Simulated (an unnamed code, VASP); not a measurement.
**SmS in two plane-wave programs**

Wanted: the spread between two codes on one cell, functional and k mesh.

Calculated with the unnamed code; plane waves, with VASP 6.6.1 beside it; single point at PBE, DFT+U.

The database entry behind the starting cell differs from later determinations by our own check (inexact against later determinations), so it need not match the best structure at ambient conditions.

In doubt: a part-filled 4f shell, where there is one, can sit in one of many states, so energies may not be the lowest and differences between runs may mislead; derivatives with an open 4f shell can jump between states, which bears on forces and vibrations.

### Step 1. The structure

Symmetry: Fm-3m, No. 225, cubic system. The conventional cell has a = 5.880 Å, b = 5.880 Å, c = 5.880 Å, α = 90.00°, β = 90.00°, γ = 90.00°. Nearest to Sm lie 6 S at 2.94 Å. Nearest to S lie 6 Sm at 2.94 Å. Farther neighbours and most contacts between anions are not listed.

Coordinates:

```xyz
4
Lattice="0.0000 2.9400 2.9400 5.8800 0.0000 5.8800 5.8800 2.9400 2.9400" Properties=species:S:1:pos:R:3 pbc="T T T"
Sm    2.9400    2.9400    2.9400
Sm    5.8800    2.9400    5.8800
S     0.0000    0.0000    0.0000
S     2.9400    0.0000    2.9400
```

### Step 2. VASP: single point, PBE, DFT+U

A single point gives forces, pressure and levels at one fixed geometry, so differences don't come from the geometry; what else differs is listed under the comparison.

Lines of VASP's logs that name or quote its potential files are left out.

The input, INCAR:

```
SYSTEM = SmS
PREC = Accurate
ENCUT = 410
EDIFF = 1E-06
NELM = 150
ISMEAR = -1
SIGMA = 0.1
LREAL = .FALSE.
ALGO = Normal
GGA = PE
NBANDS = 33
ISPIN = 2
MAGMOM = 5 -5 0 0
LDAU = .TRUE.
LDAUTYPE = 2
LDAUL = 3 -1
LDAUU = 6 0
LDAUJ = 0 0
LDAUPRINT = 1
LASPH = .TRUE.
LMAXMIX = 6
AMIX = 0.2
BMIX = 1E-04
AMIX_MAG = 0.8
BMIX_MAG = 1E-04
LORBIT = 11
LWAVE = .FALSE.
LCHARG = .FALSE.
KPAR = 4
```

The input, POSCAR:

```
SmS
1.0
    0.0000000000      2.9400000000      2.9400000000
    5.8800000000      0.0000000000      5.8800000000
    5.8800000000      2.9400000000      2.9400000000
Sm S
2 2
Direct
    0.5000000000      0.0000000000      0.5000000000
    0.5000000000      0.5000000000      0.5000000000
    0.0000000000      0.0000000000      0.0000000000
    0.0000000000      0.5000000000      0.0000000000
```

The input, KPOINTS:

```
Automatic mesh
0
Gamma
8 4 8
0 0 0
```

PAW data sets: Sm and S (PBE family, release 64).

Command:

```bash
> mpirun -np 4 vasp_std
```

Numbers of over 12 decimals in the logs are rounded to 6 here.

Output:

```text
[banner, memory and clock lines left out]
running    4 mpi-ranks, on    1 nodes
 distrk:  each k-point on    1 cores,    4 groups
 distr:  one band on    1 cores,    1 groups

 POSCAR found type information on POSCAR SmS
 POSCAR found :  2 types and       4 ions
 LDA part: xc-table for (Slater+PW92), standard interpolation
 POSCAR, INCAR and KPOINTS ok, starting setup
 FFT: planning ... GRIDC
 FFT: planning ... GRID_SOFT
 FFT: planning ... GRID
 WAVECAR not read
 entering main loop
       N       E                     dE             d eps       ncg     rms          rms(c)
DAV:   1     0.368379404314E+03    0.36838E+03   -0.13439E+04  6876   0.394E+03
DAV:   2     0.726139410074E+02   -0.29577E+03   -0.25977E+03  7024   0.414E+02
DAV:   3    -0.649049058527E+01   -0.79104E+02   -0.76685E+02  8161   0.218E+02
DAV:   4    -0.169379677232E+02   -0.10447E+02   -0.10336E+02  9662   0.730E+01
DAV:   5    -0.183288099133E+02   -0.13908E+01   -0.13837E+01  9987   0.251E+01    0.443E+01
DAV:   6    -0.293238820452E+02   -0.10995E+02   -0.10990E+01  9609   0.421E+01    0.297E+01
DAV:   7    -0.295252649455E+02   -0.20138E+00   -0.37377E+00  9338   0.406E+01    0.215E+01
DAV:   8    -0.303126482054E+02   -0.78738E+00   -0.17187E+00 10174   0.166E+01    0.165E+01
DAV:   9    -0.321614390608E+02   -0.18488E+01   -0.12622E+00  9986   0.211E+01    0.114E+01
DAV:  10    -0.322507410795E+02   -0.89302E-01   -0.57210E-01  9488   0.305E+01    0.744E+00
DAV:  11    -0.327203436505E+02   -0.46960E+00   -0.39885E-01  9730   0.990E+00    0.819E+00
DAV:  12    -0.329548582498E+02   -0.23451E+00   -0.77700E-02  9851   0.470E+00    0.707E+00
DAV:  13    -0.330606853617E+02   -0.10583E+00   -0.21813E-02  9898   0.330E+00    0.531E+00
DAV:  14    -0.331502142191E+02   -0.89529E-01   -0.23550E-02  9640   0.323E+00    0.241E+00
[...]
DAV:  18    -0.331865352510E+02   -0.11231E-03   -0.43375E-04  9672   0.145E-01    0.117E+00
DAV:  19    -0.331865514834E+02   -0.16232E-04   -0.15912E-04  9912   0.196E-01    0.812E-01
DAV:  20    -0.331867738244E+02   -0.22234E-03   -0.89525E-05  9064   0.211E-01    0.619E-01
DAV:  21    -0.331869368466E+02   -0.16302E-03   -0.92051E-04  9126   0.802E-01    0.519E-01
DAV:  22    -0.331869710403E+02   -0.34194E-04   -0.19421E-04  9880   0.363E-01    0.599E-01
DAV:  23    -0.331869772977E+02   -0.62575E-05   -0.91505E-05 10008   0.169E-01    0.385E-01
DAV:  24    -0.331869826456E+02   -0.53479E-05   -0.20981E-05  8800   0.578E-02    0.234E-01
DAV:  25    -0.331869834580E+02   -0.81237E-06   -0.93863E-06  7462   0.546E-02
   1 F= -.33186983E+02 E0= -.33160042E+02  d E =-.538838E-01  mag=     0.0000
```

Hardware: 4 MPI ranks of AMD EPYC 9R45 (Zen 5), shared host.

From OUTCAR (step 2):

```text
ion  position               nearest neighbor table
   1  0.500  0.000  0.500-   3 2.94   4 2.94   3 2.94   4 2.94   4 2.94   4 2.94
   2  0.500  0.500  0.500-   4 2.94   3 2.94   4 2.94   3 2.94   3 2.94   3 2.94
   3  0.000  0.000  0.000-   1 2.94   2 2.94   1 2.94   2 2.94   2 2.94   2 2.94
   4  0.000  0.500  0.000-   2 2.94   1 2.94   2 2.94   1 2.94   1 2.94   1 2.94

  LATTYP: Found a simple tetragonal cell.
 ALAT       =     4.1577878734
 C/A-ratio  =     1.4142135624

 Subroutine GETGRP returns: Found 16 space group operations
 (whereof 16 operations were pure point group operations)

The static configuration has the point symmetry D_4h.

 Found     39 irreducible k-points:

   k-points           NKPTS =     39   k-points in BZ     NKDIM =     39   number of bands    NBANDS=     33

   dimension x,y,z NGX =    28 NGY =   56 NGZ =   48
   dimension x,y,z NGXF=    56 NGYF=  112 NGZF=   96

   ENCUT  =  410.0 eV  30.13 Ry    5.49 a.u.   6.86 13.73 11.89*2*pi/ulx,y,z

   NELECT =      44.0000    total number of electrons

 k-points in reciprocal lattice and weights: Automatic mesh
   0.00000000  0.00000000  0.00000000       0.004
   0.12500000  0.00000000  0.00000000       0.031
   0.25000000  0.00000000  0.00000000       0.031
   0.37500000  0.00000000  0.00000000       0.031
   0.50000000  0.00000000  0.00000000       0.008
   0.00000000  0.25000000  0.00000000       0.016
   0.12500000  0.25000000  0.00000000       0.062
   0.25000000  0.25000000  0.00000000       0.031
   0.37500000  0.25000000  0.00000000       0.062
[...]
0.50000000  0.00000000  0.50000000       0.004
   0.00000000  0.50000000  0.50000000       0.004

atom =   1  type =  1  l = 3

 onsite density matrix

spin component  1

  0.9715 -0.0000 -0.0141 -0.0000 -0.0000 -0.0000  0.0000
 -0.0000  0.9685 -0.0000  0.0000 -0.0000  0.0000  0.0000
 -0.0141 -0.0000  0.9328 -0.0000  0.0000  0.0000 -0.0000
 -0.0000  0.0000 -0.0000  0.9434  0.0000 -0.0222 -0.0000
 -0.0000 -0.0000  0.0000  0.0000  0.6080 -0.0000  0.4676
 -0.0000  0.0000  0.0000 -0.0222 -0.0000  0.9609 -0.0000
  0.0000  0.0000 -0.0000 -0.0000  0.4676 -0.0000  0.3666

spin component  2

  0.0024 -0.0000  0.0011  0.0000  0.0000 -0.0000  0.0000
 -0.0000  0.0000  0.0000 -0.0000 -0.0000 -0.0000  0.0000
  0.0011  0.0000  0.0017 -0.0000 -0.0000  0.0000  0.0000
  0.0000 -0.0000 -0.0000  0.0032  0.0000 -0.0001  0.0000
  0.0000 -0.0000 -0.0000  0.0000  0.0016 -0.0000 -0.0011
 -0.0000 -0.0000  0.0000 -0.0001 -0.0000  0.0008 -0.0000
  0.0000  0.0000  0.0000  0.0000 -0.0011 -0.0000  0.0022

 occupancies and eigenvectors

  o =  0.0000  v =  0.0000  0.0000  0.0000  0.0000  0.0000  0.0000  0.0000  0.0000  1.0000 -0.0000  0.0000  0.0000 -0.0000 -0.0000      0.0000  0.0000  0.0000  0.0000  0.0000  0.0000  0.0000  0.0000  0.0000  0.0000  0.0000  0.0000  0.0000  0.0000
  o =  0.0008  v =  0.0000  0.0000  0.0000  0.0000  0.0000  0.0000  0.0000 -0.0000  0.0000  0.0000  0.0000  0.7906  0.0000  0.6124      0.0000  0.0000  0.0000  0.0000  0.0000  0.0000  0.0000  0.0000  0.0000  0.0000  0.0000  0.0000  0.0000  0.0000
  o =  0.0008  v =  0.0000  0.0000  0.0000  0.0000  0.0000  0.0000  0.0000 -0.5926  0.0000  0.8055 -0.0000 -0.0000 -0.0011 -0.0000      0.0000  0.0000  0.0000  0.0000  0.0000  0.0000  0.0000  0.0000  0.0000  0.0000  0.0000  0.0000  0.0000  0.0000
  o =  0.0008  v =  0.0000  0.0000  0.0000  0.0000  0.0000  0.0000  0.0000  0.0007 -0.0000 -0.0009 -0.0247  0.0000 -0.9997  0.0000      0.0000  0.0000  0.0000  0.0000  0.0000  0.0000  0.0000  0.0000  0.0000  0.0000  0.0000  0.0000  0.0000  0.0000
[...]
o =  0.0032  v =  0.0000 -0.0000  0.0000  0.9997  0.0000 -0.0247 -0.0000  0.0000  0.0000  0.0000  0.0000  0.0000  0.0000  0.0000      0.0000  0.0000  0.0000  0.0000  0.0000  0.0000  0.0000  0.0000  0.0000  0.0000  0.0000  0.0000  0.0000  0.0000
  o =  0.0044  v =  0.0000  0.0000  0.0000  0.0000  0.0000  0.0000  0.0000  0.0000  0.0000  0.0000 -0.0000  0.6124  0.0000 -0.7906      0.0000  0.0000  0.0000  0.0000  0.0000  0.0000  0.0000  0.0000  0.0000  0.0000  0.0000  0.0000  0.0000  0.0000
  o =  0.9282  v =  0.0000  0.0000  0.0000  0.0000  0.0000  0.0000  0.0000  0.3091  0.0000  0.9510 -0.0000  0.0000  0.0000 -0.0000      0.0000  0.0000  0.0000  0.0000  0.0000  0.0000  0.0000  0.0000  0.0000  0.0000  0.0000  0.0000  0.0000  0.0000
  o =  0.9282  v =  0.0000  0.0000  0.0000  0.0000  0.0000  0.0000  0.0000  0.0000 -0.0000  0.0000 -0.8267 -0.0000 -0.5626 -0.0000      0.0000  0.0000  0.0000  0.0000  0.0000  0.0000  0.0000  0.0000  0.0000  0.0000  0.0000  0.0000  0.0000  0.0000
  o =  0.9685  v =  0.0000  0.0000  0.0000  0.0000  0.0000  0.0000  0.0000  0.0000  1.0000 -0.0000  0.0000 -0.0000 -0.0000 -0.0000      0.0000  0.0000  0.0000  0.0000  0.0000  0.0000  0.0000  0.0000  0.0000  0.0000  0.0000  0.0000  0.0000  0.0000
  o =  0.9702  v =  0.0000  0.0000  0.0000  0.0000  0.0000  0.0000  0.0000  0.0000  0.0000  0.0000 -0.0000  0.7906 -0.0000  0.6124      0.0000  0.0000  0.0000  0.0000  0.0000  0.0000  0.0000  0.0000  0.0000  0.0000  0.0000  0.0000  0.0000  0.0000
  o =  0.9761  v =  0.0000  0.0000  0.0000  0.0000  0.0000  0.0000  0.0000  0.0000 -0.0000  0.0000  0.5626 -0.0000 -0.8267 -0.0000      0.0000  0.0000  0.0000  0.0000  0.0000  0.0000  0.0000  0.0000  0.0000  0.0000  0.0000  0.0000  0.0000  0.0000
  o =  0.9761  v =  0.0000  0.0000  0.0000  0.0000  0.0000  0.0000  0.0000 -0.9510  0.0000  0.3091 -0.0000  0.0000  0.0000 -0.0000      0.0000  0.0000  0.0000  0.0000  0.0000  0.0000  0.0000  0.0000  0.0000  0.0000  0.0000  0.0000  0.0000  0.0000

 average (electrostatic) potential at core
       1 -38.0005       2 -38.0005       3 -87.2879       4 -87.2879

 E-fermi :   4.4219

 spin component 1
 k-point     1 :       0.0000    0.0000    0.0000
  band No.  band energies     occupation
    ...
     19       3.2902      0.99999
     20       3.3275      0.99998
     21       4.0630      0.97313
     22       4.3521      0.66789
     23       4.3521      0.66777
     24       6.0334      0.00000
     25       6.0334      0.00000
     26       6.1344      0.00000
     27       6.2427      0.00000
     28       6.8930      0.00000
    ...

 k-point     2 :       0.1250    0.0000    0.0000
  band No.  band energies     occupation
    ...
     18       2.6933      1.00000
     19       3.2898      0.99999
     20       3.3206      0.99998
     21       4.0502      0.97629
     22       4.2511      0.84665
     23       4.7283      0.04461
     24       6.1100      0.00000
     25       6.3169      0.00000
     26       6.4815      0.00000
     27       6.8902      0.00000
    ...

 k-point     3 :       0.2500    0.0000    0.0000
  band No.  band energies     occupation
    ...
     18       2.5926      1.00000
     19       3.2995      0.99999
     20       3.3079      0.99999
     21       3.9727      0.98893
     22       4.1164      0.95502
     23       5.7838      0.00000
     24       6.3816      0.00000
     25       7.0692      0.00000
     26       7.2338      0.00000
     27       8.3101      0.00000
    ...

 k-point     4 :       0.3750    0.0000    0.0000
  band No.  band energies     occupation
    ...
     18       2.5443      1.00000
     19       3.2993      0.99999
     20       3.3133      0.99998
     21       3.9304      0.99272
     22       4.0433      0.97783
     23       6.9665      0.00000
     24       7.1655      0.00000
     25       8.0790      0.00000
     26       8.1457      0.00000
     27       8.4625      0.00000
    ...

 k-point     5 :       0.5000    0.0000    0.0000
  band No.  band energies     occupation
    ...
     18       2.5309      1.00000
     19       3.2967      0.99999
     20       3.3191      0.99998
     21       3.9183      0.99354
     22       4.0217      0.98205
     23       7.7423      0.00000
     24       7.8110      0.00000
     25       8.2058      0.00000
     26       8.4255      0.00000
     27       8.5756      0.00000
    ...

 k-point     6 :       0.0000    0.2500    0.0000
  band No.  band energies     occupation
    ...
     18       2.6500      1.00000
     19       3.3027      0.99999
     20       3.3050      0.99999
     21       3.9719      0.98902
     22       4.1186      0.95404
     23       5.6476      0.00000
     24       6.0948      0.00000
     25       6.4786      0.00000
     26       6.9536      0.00000
     27       7.4055      0.00000
    ...

  Total        1.9050784      1.7315562      1.7315562     -0.0000000     -0.0000000      0.0000000
  in kB       30.0276577     27.2926173     27.2926173     -0.0000000     -0.0000000      0.0000000
  external PRESSURE =      28.2042974 kB  Pullay stress =       0.0000000 kB

  energy-cutoff  :      410.00
  volume of cell :      101.65
      direct lattice vectors                 reciprocal lattice vectors
     0.000000000  2.940000000  2.940000000    -0.170068027  0.170068027  0.170068027
     5.880000000  0.000000000  5.880000000     0.000000000 -0.170068027  0.170068027
     5.880000000  2.940000000  2.940000000     0.170068027  0.170068027 -0.170068027

 POSITION                                       TOTAL-FORCE (eV/Angst)
 -----------------------------------------------------------------------------------
      2.94000      2.94000      2.94000        -0.000000      0.000000      0.000000
      5.88000      2.94000      5.88000         0.000000      0.000000      0.000000
      0.00000      0.00000      0.00000         0.000000     -0.000000     -0.000000
      2.94000      0.00000      2.94000        -0.000000     -0.000000     -0.000000
 -----------------------------------------------------------------------------------
    total drift:                                0.000000      0.000000      0.000000

  FREE ENERGIE OF THE ION-ELECTRON SYSTEM (eV)
  ---------------------------------------------------
  free  energy   TOTEN  =       -33.1869834580 eV

  energy  without entropy=      -33.1330997001  energy(sigma->0) =      -33.16004158

 total charge
# of ion       s       p       d       f       tot
--------------------------------------------------
    1        2.028   5.701   0.289   5.755  13.774
    2        2.028   5.701   0.289   5.755  13.774
    3        1.319   2.460   0.000   0.000   3.779
    4        1.319   2.460   0.000   0.000   3.779
--------------------------------------------------
tot          6.694  16.323   0.579  11.511  35.106

 magnetization (x)
# of ion       s       p       d       f       tot
--------------------------------------------------
    1       -0.021  -0.101   0.044   5.732   5.654
    2        0.021   0.101  -0.044  -5.732  -5.654
    3        0.003   0.028   0.000   0.000   0.031
    4       -0.003  -0.028   0.000   0.000  -0.031
--------------------------------------------------
tot          0.000   0.000   0.000   0.000   0.000

[... 1 further part left out ...]
```

The magnetic state follows from one typed start and may not be the lowest. DFT+U on an f shell has many metastable occupations, and no search among them was made.

(Continued in part 2 of 2.)

[Lines on the potential files, build, host, timing and source positions are cut from VASP's logs without a mark.]

[Logs are printed without paths, hosts, clocks, repeated set-up lines and the standing remarks that a program may print on its own settings, such as how far it seeks lower states.]

[Hosts, paths, dates, database ids (printed as entryN), source tags and the programs' standing remarks are cut or masked in the printed files.]
